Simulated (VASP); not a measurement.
# Relaxed cell of SnAs: a test of cutoff and mesh

Aim: test the relaxed volume of SnAs against cutoff and mesh. The starting structure is a computed structure from the Materials Project. The first relaxation on each setting starts from this cell expanded by 3 % in volume.

Method: Kohn-Sham DFT with plane waves and PAW; PBEsol, in VASP 6.6.1.

### 1. Starting point

The structure is cubic, space group Fm-3m (No. 225). The conventional cell has a = 5.754 Å, b = 5.754 Å, c = 5.754 Å, α = 90.00°, β = 90.00°, γ = 90.00°. Sn has 6 As at 2.88 Å nearest. As has 6 Sn at 2.88 Å nearest. Farther neighbours are not listed.

### 2. Reference relaxation

This run starts from the cell of an earlier relaxation, which isn't shown; the restart sets up the plane waves anew.

INCAR reads:

```
SYSTEM = SnAs
PREC = Accurate
ENCUT = 450
EDIFF = 1E-06
NELM = 100
ISMEAR = 1
SIGMA = 0.15
LREAL = .FALSE.
ALGO = Normal
GGA = PS
NBANDS = 15
LORBIT = 11
LWAVE = .FALSE.
LCHARG = .FALSE.
KPAR = 4
IBRION = 2
NSW = 50
ISIF = 3
EDIFFG = -0.004
```

POSCAR reads:

```
SnAs
1.0
    0.0000000000      2.8580186608      2.8580186608
    2.8580186608      0.0000000000      2.8580186608
    2.8580186608      2.8580186608      0.0000000000
Sn As
1 1
Direct
    0.5000000000      0.5000000000      0.5000000000
    0.0000000000      0.0000000000      0.0000000000
```

KPOINTS reads:

```
Automatic mesh
0
Gamma
14 14 14
0 0 0
```

PAW data sets: Sn_d and As (PBE family, release 64).

Run with:

```console
$ mpirun -np 4 vasp_std
```

The program printed:

```text
[banner, memory and clock lines left out]
running    4 mpi-ranks, on    1 nodes
 distrk:  each k-point on    1 cores,    4 groups
 distr:  one band on    1 cores,    1 groups

 POSCAR found type information on POSCAR SnAs
 POSCAR found :  2 types and       2 ions
|                                                                             |
|               ----> ADVICE to this user running VASP <----                  |
|                                                                             |
|     You enforced a specific xc type in the INCAR file but a different       |
|     [... a line on the potential file left out ...]
|     I HOPE YOU KNOW WHAT YOU ARE DOING!                                     |
|                                                                             |

 LDA part: xc-table for (Slater+PW92), standard interpolation
 POSCAR, INCAR and KPOINTS ok, starting setup
 FFT: planning ... GRIDC
 FFT: planning ... GRID_SOFT
 FFT: planning ... GRID
 WAVECAR not read
 entering main loop
       N       E                     dE             d eps       ncg     rms          rms(c)
DAV:   1     0.101149886752E+03    0.10115E+03   -0.90116E+03  3190   0.149E+03
DAV:   2    -0.186385858193E+01   -0.10301E+03   -0.10048E+03  3365   0.342E+02
DAV:   3    -0.949999072074E+01   -0.76361E+01   -0.75779E+01  4030   0.805E+01
DAV:   4    -0.965351814688E+01   -0.15353E+00   -0.15350E+00  3568   0.126E+01
DAV:   5    -0.965784408137E+01   -0.43259E-02   -0.43259E-02  4311   0.208E+00    0.274E+00
DAV:   6    -0.955735539632E+01    0.10049E+00   -0.18873E-01  4721   0.479E+00    0.161E+00
DAV:   7    -0.954856652839E+01    0.87889E-02   -0.46367E-02  4199   0.179E+00    0.525E-01
DAV:   8    -0.954757482153E+01    0.99171E-03   -0.40650E-03  3967   0.721E-01    0.670E-02
DAV:   9    -0.954756990910E+01    0.49124E-05   -0.32993E-04  4193   0.212E-01    0.571E-02
DAV:  10    -0.954756990534E+01    0.37626E-08   -0.27391E-05  3817   0.373E-02    0.317E-02
DAV:  11    -0.954756766708E+01    0.22383E-05   -0.87716E-06  4699   0.309E-02    0.443E-03
DAV:  12    -0.954756737194E+01    0.29514E-06   -0.85532E-07  2242   0.975E-03
   1 F= -.95475674E+01 E0= -.95479771E+01  d E =-.954757E+01
 curvature:   0.00 expect dE= 0.000E+00 dE for cont linesearch  0.000E+00
 trial: gam= 0.00000 g(F)=  0.278E-58 g(S)=  0.189E-05 ort = 0.000E+00 (trialstep = 0.100E+01)
 search vector abs. value=  0.189E-05
 reached required accuracy - stopping structural energy minimisation
```

The job ended after 31 s (4 MPI ranks of AMD EPYC 7R43, shared host; peak memory 0.64 GiB; 2 min of CPU time).

The logs omit lines about the potential files and the build; timing stands in the text.

OUTCAR, selected parts (step 2):

```text
ion  position               nearest neighbor table
   1  0.500  0.500  0.500-   2 2.86   2 2.86   2 2.86   2 2.86   2 2.86   2 2.86
   2  0.000  0.000  0.000-   1 2.86   1 2.86   1 2.86   1 2.86   1 2.86   1 2.86

  LATTYP: Found a face centered cubic cell.
 ALAT       =     5.7160373216

 Subroutine GETGRP returns: Found 48 space group operations
 (whereof 48 operations were pure point group operations)

The static configuration has the point symmetry O_h .

 Found    104 irreducible k-points:

   k-points           NKPTS =    104   k-points in BZ     NKDIM =    104   number of bands    NBANDS=     15

   dimension x,y,z NGX =    28 NGY =   28 NGZ =   28
   dimension x,y,z NGXF=    56 NGYF=   56 NGZF=   56

   ENCUT  =  450.0 eV  33.07 Ry    5.75 a.u.   6.99  6.99  6.99*2*pi/ulx,y,z

   NELECT =      19.0000    total number of electrons

 k-points in reciprocal lattice and weights: Automatic mesh
   0.00000000  0.00000000  0.00000000       0.000
   0.07142857  0.00000000  0.00000000       0.003
   0.14285714  0.00000000  0.00000000       0.003
   0.21428571  0.00000000  0.00000000       0.003
   0.28571429  0.00000000  0.00000000       0.003
   0.35714286  0.00000000  0.00000000       0.003
   0.42857143  0.00000000  0.00000000       0.003
   0.50000000  0.00000000  0.00000000       0.001
   0.07142857  0.07142857  0.00000000       0.002
[...]
-0.28571429  0.42857143  0.21428571       0.009
  -0.28571429  0.50000000  0.21428571       0.004

 average (electrostatic) potential at core
       1 -99.9025       2 -47.4497

 E-fermi :   6.9215

 k-point     1 :       0.0000    0.0000    0.0000
  band No.  band energies     occupation
    ...
      6      -6.2603      2.00000
      7       4.3093      2.00000
      8       5.8681      2.00000
      9       5.8681      2.00000
     10       5.8681      2.00000
     11      12.4449      0.00000
     12      12.4449      0.00000
     13      12.4449      0.00000
     14      12.9585      0.00000
     15      12.9585      0.00000

 k-point     2 :       0.0714    0.0000    0.0000
  band No.  band energies     occupation
    ...
      6      -6.1987      2.00000
      7       3.7383      2.00000
      8       5.8743      2.00000
      9       5.8743      2.00000
     10       6.3193      2.00000
     11      11.9983      0.00000
     12      12.0200      0.00000
     13      12.0200      0.00000
     14      12.9830      0.00000
     15      13.1248      0.00000

 k-point     3 :       0.1429    0.0000    0.0000
  band No.  band energies     occupation
    ...
      5     -14.4767      2.00000
      6      -6.0155      2.00000
      7       2.7075      2.00000
      8       5.8976      2.00000
      9       5.8976      2.00000
     10       6.9775      0.41432
     11      11.2035      0.00000
     12      11.2035      0.00000
     13      11.2959      0.00000
     14      12.9765      0.00000
    ...

  Total       -0.0051052     -0.0051052     -0.0051052      0.0000000     -0.0000000      0.0000000
  in kB       -0.1751861     -0.1751861     -0.1751861      0.0000000     -0.0000000      0.0000000
  external PRESSURE =      -0.1751861 kB  Pullay stress =       0.0000000 kB

  energy-cutoff  :      450.00
  volume of cell :       46.69
      direct lattice vectors                 reciprocal lattice vectors
     0.000000000  2.858018661  2.858018661    -0.174946373  0.174946373  0.174946373
     2.858018661  0.000000000  2.858018661     0.174946373 -0.174946373  0.174946373
     2.858018661  2.858018661  0.000000000     0.174946373  0.174946373 -0.174946373

 POSITION                                       TOTAL-FORCE (eV/Angst)
 -----------------------------------------------------------------------------------
      2.85802      2.85802      2.85802         0.000000      0.000000      0.000000
      0.00000      0.00000      0.00000        -0.000000     -0.000000     -0.000000
 -----------------------------------------------------------------------------------
    total drift:                                0.000000      0.000000      0.000000

  FREE ENERGIE OF THE ION-ELECTRON SYSTEM (eV)
  ---------------------------------------------------
  free  energy   TOTEN  =        -9.5475673719 eV

  energy  without entropy=       -9.5487965887  energy(sigma->0) =       -9.54797711

 reached required accuracy - stopping structural energy minimisation

 total charge
# of ion       s       p       d       tot
------------------------------------------
    1        1.225   0.949  10.016  12.190
    2        1.268   1.440   0.034   2.742
--------------------------------------------------
tot          2.493   2.389  10.050  14.932

[... 3 further parts left out ...]
```

CONTCAR:

```
SnAs
   1.00000000000000
     0.0000000000000000    2.8580186608000000    2.8580186608000000
     2.8580186608000000    0.0000000000000000    2.8580186608000000
     2.8580186608000000    2.8580186608000000    0.0000000000000000
  Sn              As
     1     1
Direct
     0.5000000000000000    0.5000000000000000    0.5000000000000000
     0.0000000000000000    0.0000000000000000    0.0000000000000000
```

This run has no spin polarisation. Its electron count is odd, so without a moment it is a metal by construction. The PAW data sets were made with PBE, which is usual practice but a small mismatch for other functionals. The run keeps the 48 symmetry operations of its start, so it cannot find a distortion of lower symmetry.

The reference relaxation ends at 23.345 Å³ an atom.

### 3. Relaxation with a cutoff of 240 eV

Against step 2 the input has ENCUT = 240. This run starts from the cell of an earlier relaxation, which isn't shown; the restart sets up the plane waves anew.

Changes to INCAR since step 2:

```diff
@@ -2,3 +2,3 @@
 PREC = Accurate
-ENCUT = 450
+ENCUT = 240
 EDIFF = 1E-06
```

POSCAR reads:

```
SnAs
1.0
    0.0000000000      2.8556894050      2.8556894050
    2.8556894050      0.0000000000      2.8556894050
    2.8556894050      2.8556894050      0.0000000000
Sn As
1 1
Direct
    0.5000000000      0.5000000000      0.5000000000
    0.0000000000      0.0000000000      0.0000000000
```

KPOINTS is that of step 2.

Run with:

```console
$ mpirun -np 4 vasp_std
```

The program printed:

```text
[banner, memory and clock lines left out]
running    4 mpi-ranks, on    1 nodes
[...]
[... a notice as in an earlier step ...]

 LDA part: xc-table for (Slater+PW92), standard interpolation
 POSCAR, INCAR and KPOINTS ok, starting setup
[...]
entering main loop
       N       E                     dE             d eps       ncg     rms          rms(c)
DAV:   1     0.789203182883E+02    0.78920E+02   -0.65249E+03  3169   0.973E+02
DAV:   2    -0.480278114221E+01   -0.83723E+02   -0.81686E+02  3582   0.247E+02
DAV:   3    -0.958608800480E+01   -0.47833E+01   -0.47528E+01  3799   0.582E+01
DAV:   4    -0.965239512411E+01   -0.66307E-01   -0.66302E-01  3750   0.763E+00
[...]
DAV:  10    -0.954405497722E+01    0.91907E-06   -0.22122E-05  3708   0.311E-02    0.313E-02
DAV:  11    -0.954405290162E+01    0.20756E-05   -0.79906E-06  4502   0.267E-02    0.665E-03
DAV:  12    -0.954405244674E+01    0.45488E-06   -0.93378E-07  2209   0.957E-03
   1 F= -.95440524E+01 E0= -.95444546E+01  d E =-.954405E+01
[...]
DAV:   4    -0.954413262550E+01    0.49323E-04   -0.12305E-04  3386   0.110E-01    0.180E-02
DAV:   5    -0.954411597968E+01    0.16646E-04   -0.12583E-05  4283   0.311E-02    0.390E-03
DAV:   6    -0.954411596867E+01    0.11016E-07   -0.11241E-06  2617   0.158E-02
   2 F= -.95441160E+01 E0= -.95444975E+01  d E =-.635219E-04
 trial-energy change:   -0.000064  1 .order   -0.000091   -0.000912    0.000731
 step:   0.5305(harm=  0.5552)  dis= 0.00000  next Energy=    -9.544290 (dE=-0.238E-03)
[...]
N       E                     dE             d eps       ncg     rms          rms(c)
DAV:   1    -0.954653596169E+01   -0.24200E-02   -0.47086E-02  3925   0.342E+00    0.255E-01
DAV:   2    -0.954476574401E+01    0.17702E-02   -0.25938E-03  3862   0.827E-01    0.117E-01
DAV:   3    -0.954430770723E+01    0.45804E-03   -0.11922E-03  3869   0.535E-01    0.167E-02
DAV:   4    -0.954429344767E+01    0.14260E-04   -0.27282E-05  3470   0.527E-02    0.839E-03
DAV:   5    -0.954428705275E+01    0.63949E-05   -0.26998E-06  3575   0.143E-02    0.192E-03
DAV:   6    -0.954428669579E+01    0.35695E-06   -0.35240E-07  1721   0.906E-03
   3 F= -.95442867E+01 E0= -.95446775E+01  d E =-.234249E-03
[...]
reached required accuracy - stopping structural energy minimisation
```

Run time: 24 s. Hardware: 4 MPI ranks; peak memory 0.46 GiB.

From OUTCAR (step 3):

```text
  Total       -0.0000101     -0.0000101     -0.0000101      0.0000000     -0.0000000      0.0000000
  in kB       -0.0003474     -0.0003474     -0.0003474      0.0000000     -0.0000000      0.0000000
  external PRESSURE =      -0.0003474 kB  Pullay stress =       0.0000000 kB

 POSITION                                       TOTAL-FORCE (eV/Angst)
 -----------------------------------------------------------------------------------
      2.85159      2.85159      2.85159         0.000000      0.000000     -0.000000
      0.00000      0.00000      0.00000        -0.000000      0.000000      0.000000
 -----------------------------------------------------------------------------------
    total drift:                                0.000000      0.000000      0.000000

  FREE ENERGIE OF THE ION-ELECTRON SYSTEM (eV)
  ---------------------------------------------------
  free  energy   TOTEN  =        -9.5442866958 eV

  energy  without entropy=       -9.5454592098  energy(sigma->0) =       -9.54467753

[... 2 parts as in an earlier step ...]

[... 2 further parts left out ...]
[key lines of the parts left out:]
E-fermi :   7.0095
```

With a cutoff of 240 eV the cell ends at 23.188 Å³ an atom, -0.67 % from the reference.

### 4. Relaxation with an 8×8×8 mesh

Against step 2 the input has an 8×8×8 mesh. This run starts from the cell of an earlier relaxation, which isn't shown; the restart sets up the plane waves anew.

Changes to INCAR since step 3:

```diff
@@ -2,3 +2,3 @@
 PREC = Accurate
-ENCUT = 240
+ENCUT = 450
 EDIFF = 1E-06
```

POSCAR reads:

```
SnAs
1.0
    0.0000000000      2.8594463193      2.8594463193
    2.8594463193      0.0000000000      2.8594463193
    2.8594463193      2.8594463193      0.0000000000
Sn As
1 1
Direct
    0.5000000000      0.5000000000      0.5000000000
    0.0000000000      0.0000000000      0.0000000000
```

KPOINTS reads:

```
Automatic mesh
0
Gamma
8 8 8
0 0 0
```

Run with:

```console
$ mpirun -np 4 vasp_std
```

The program printed:

```text
[... set-up lines as in an earlier step ...]
 entering main loop
       N       E                     dE             d eps       ncg     rms          rms(c)
DAV:   1     0.102801105621E+03    0.10280E+03   -0.90355E+03   870   0.149E+03
DAV:   2    -0.183521689738E+01   -0.10464E+03   -0.10177E+03   919   0.343E+02
DAV:   3    -0.946391772576E+01   -0.76287E+01   -0.75720E+01  1122   0.802E+01
DAV:   4    -0.961898508940E+01   -0.15507E+00   -0.15504E+00   982   0.128E+01
[...]
DAV:  10    -0.950582097095E+01   -0.10052E-06   -0.34214E-05  1005   0.417E-02    0.302E-02
DAV:  11    -0.950581838661E+01    0.25843E-05   -0.11717E-05  1360   0.351E-02    0.306E-03
DAV:  12    -0.950581828246E+01    0.10415E-06   -0.10343E-06   674   0.104E-02
   1 F= -.95058183E+01 E0= -.95052269E+01  d E =-.950582E+01
[...]
reached required accuracy - stopping structural energy minimisation
```

Elapsed: 10 s, on 4 MPI ranks; peak memory 0.52 GiB.

From OUTCAR (step 4):

```text
  Total       -0.0053129     -0.0053129     -0.0053129     -0.0000000     -0.0000000     -0.0000000
  in kB       -0.1820384     -0.1820384     -0.1820384     -0.0000000     -0.0000000     -0.0000000
  external PRESSURE =      -0.1820384 kB  Pullay stress =       0.0000000 kB

 POSITION                                       TOTAL-FORCE (eV/Angst)
 -----------------------------------------------------------------------------------
      2.85945      2.85945      2.85945        -0.000000     -0.000000      0.000000
      0.00000      0.00000      0.00000         0.000000      0.000000     -0.000000
 -----------------------------------------------------------------------------------
    total drift:                                0.000000      0.000000      0.000000

  FREE ENERGIE OF THE ION-ELECTRON SYSTEM (eV)
  ---------------------------------------------------
  free  energy   TOTEN  =        -9.5058182825 eV

  energy  without entropy=       -9.5040440034  energy(sigma->0) =       -9.50522686

[... 1 part as in an earlier step ...]

[... 3 further parts left out ...]
[key lines of the parts left out:]
E-fermi :   6.8221
```

With an 8×8×8 mesh the cell ends at 23.380 Å³ an atom, +0.15 % from the reference.

[end of part 1 of 2]

[Lines on the potential files, build, host, timing and source positions are cut from VASP's logs without a mark.]

[Logs are printed without paths, hosts, clocks, repeated set-up lines and the standing remarks that a program may print on its own settings, such as how far it seeks lower states.]

[Hosts, paths, dates, database ids (printed as entryN), source tags and the programs' standing remarks are cut or masked in the printed files.]
